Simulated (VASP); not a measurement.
## AlNi3: pressure against volume, fitted and tested on a withheld row

System: AlNi3, 1 Al and 3 Ni in the cell, space group Pm-3m. From the study “AlNi3 with r2SCAN + rVV10: from relaxation to properties”.

Method: r2SCAN with rVV10, spin-polarised from a ferromagnetic start; plane waves and PAW (Al, Ni) (VASP 6.6.1). Settings shared by all rows: PAW datasets (Al, Ni), PAW release PBE 64, 6×6×6 k-mesh, ENCUT 400 eV, ISMEAR 1, SIGMA 0.2 eV, starting moments -0.02 0.323 0.323 0.323 μB. The run is spin-polarised, with a total moment of 0.83 μB a cell. The k-sampling is coarse for a metal, so the Fermi level, moments, pressures and the shape of the cell carry errors. Only a few collinear orders were tried, on the cell as listed. No search among competing phases was made, and a listed structure need not be the one stable at ambient conditions. All values are for a static lattice at zero temperature.

Each row is one run; the cell is scaled evenly and the fractional positions agree within 0.0002.

Computed values, one withheld:

```csv
volume (Å³/atom),pressure (GPa)
10.209,14.85
10.426,9.27
10.643,4.38
10.86,0.01
11.077,-3.80
11.295,-7.44
11.512,?
```

Fit the rows given and predict the pressure at volume = 11.512 Å³/atom.

**Law.** The bulk modulus is B = −dP/d ln V, and it changes with volume, so the pressure is fitted as a parabola in u = ln(V/10.86). In symbols, P = c0 + c1 u + c2 u², with pressure in GPa.

**Fit.** Least squares on 6 rows gives c0 = 0.0062628, c1 = -207.942 and c2 = 508.722.

```csv
volume (Å³/atom),u,computed,fit,computed − fit
10.209,-0.061817,14.85,14.805,0.045
10.426,-0.040784,9.27,9.333,-0.063
10.643,-0.020184,4.38,4.411,-0.031
10.86,0,0.01,0.006,0.004
11.077,0.019785,-3.80,-3.909,0.109
11.295,0.039274,-7.44,-7.376,-0.064
```

At V = 10.86, where u = 0, the slope gives B = −dP/d ln V = 208 GPa. The fit crosses zero pressure at u = 3.0e-5, V = 10.86 Å³/atom.

The printed pressures lie about 0.62 GPa under −dE/dV of the same runs, a sign of an unconverged basis, so the zero of this fit need not be the minimum of the energy.

**Prediction.** At volume = 11.512 Å³/atom, u = 0.058304, so the law predicts -10.388 GPa. The computed value is -10.62 GPa, 0.232 below the prediction (2.2 % of it). The row lies beyond the fitted rows, so this is an extrapolation. The miss is 3.7 times the rms residual of the fit, 0.062.

Measured cost of this study's runs, whether or not they are used above (VASP, SCF, r2SCAN+rVV10, spin-polarised, AlNi3, 4 atoms, k-mesh 6×6×6, cutoff 400 eV): 7 runs, 40 to 50 s each, on 8 MPI ranks of Intel Xeon Platinum 8259CL at 2.50GHz (Skylake/Cascade Lake), shared host.

[Lines on the potential files, build, host, timing and source positions are cut from VASP's logs without a mark.]

[Logs are printed without paths, hosts, clocks, repeated set-up lines and the standing remarks that a program may print on its own settings, such as how far it seeks lower states.]

[Hosts, paths, dates, database ids (printed as entryN), source tags and the programs' standing remarks are cut or masked in the printed files.]

[A measured line is paired with the nearest computed mode of its activity, which favours agreement.]

[In band tables of VASP the shares of atoms and orbitals are scaled to a sum of 1 inside the atoms' spheres.]
